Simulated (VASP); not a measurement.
The system is SrScO3.

```
Sr Sc O
1.0
     4.13993    0.00000    0.00000
     0.00000    4.13993    0.00000
     0.00000    0.00000    4.13993
Sr Sc O
1 1 3
Direct
  0.00312 0.99887 0.99185
  0.50090 0.49581 0.50719
  0.50151 0.49982 0.00128
  0.49646 0.99612 0.50552
  0.99800 0.50938 0.49416
```

The cell comes from a database or a generator and needn't be the stable form of this composition.

The cell isn't the ideal one: all atoms moved at random, sigma 0.02 Å a component.

```yaml
Program: VASP 6.6.1
Task: relaxation of the atoms
Functional: RPBE
Potentials_or_basis: VASP PAW PBE potentials, release 64 (Sr_sv, Sc_sv, O)
Cutoff: 520 eV
k_mesh: 7 × 7 × 7
Occupations: gaussian, width 0.05 eV
Spin: no spin polarisation
```

At the start: pressure 3.4 GPa; volume 14.19 Å³/atom.

**Question.** Where does the relaxation end?

**Answer.** Over 10 steps the energy falls by 2.8 meV/atom; space group Pm-3m (No. 221, to 0.05 Å).

Step by step:
| step | energy change (eV) | largest force (eV/Å) | pressure (GPa) |
| --- | --- | --- | --- |
| 1 | 0.0000 | 0.4421 | 3.41 |
| 2 | -0.0093 | 0.1230 | 3.37 |
| 3 | -0.0097 | 0.1841 | 3.38 |
| 4 | -0.0122 | 0.0820 | 3.37 |
| 5 | -0.0130 | 0.0396 | 3.37 |
| 6 | -0.0132 | 0.0357 | 3.37 |
| 7 | -0.0136 | 0.0253 | 3.37 |
| 8 | -0.0140 | 0.0345 | 3.36 |
| 9 | -0.0139 | 0.0655 | 3.36 |
| 10 | -0.0141 | 0.0084 | 3.36 |

Final structure:
```cif
data_structure
_symmetry_space_group_name_H-M 'P 1'
_symmetry_Int_Tables_number 1
_cell_length_a 4.1399
_cell_length_b 4.1399
_cell_length_c 4.1399
_cell_angle_alpha 90.000
_cell_angle_beta 90.000
_cell_angle_gamma 90.000
_cell_volume 70.95
loop_
_atom_site_label
_atom_site_type_symbol
_atom_site_fract_x
_atom_site_fract_y
_atom_site_fract_z
_atom_site_occupancy
Sr1 Sr 0.00118 0.99826 0.99797 1
Sc1 Sc 0.50008 0.49992 0.49986 1
O1 O 0.49946 0.50064 0.00001 1
O2 O 0.49930 0.00018 0.50128 1
O3 O 0.99998 0.50100 0.50089 1
```

Caveat: the PAW data sets were made with another functional, which shifts forces and pressure a little; an odd number of electrons without spin polarisation forces a metal; a magnetic or distorted state may lie lower.

Run time: the RPBE relaxation behind this (5 atoms in its input) took 16 min of wall time on one MPI rank of Intel Xeon Platinum 8488C (Sapphire Rapids). Command: `mpirun -np 1 vasp_std > vasp.out`. The host was shared with other jobs, which can slow a run.
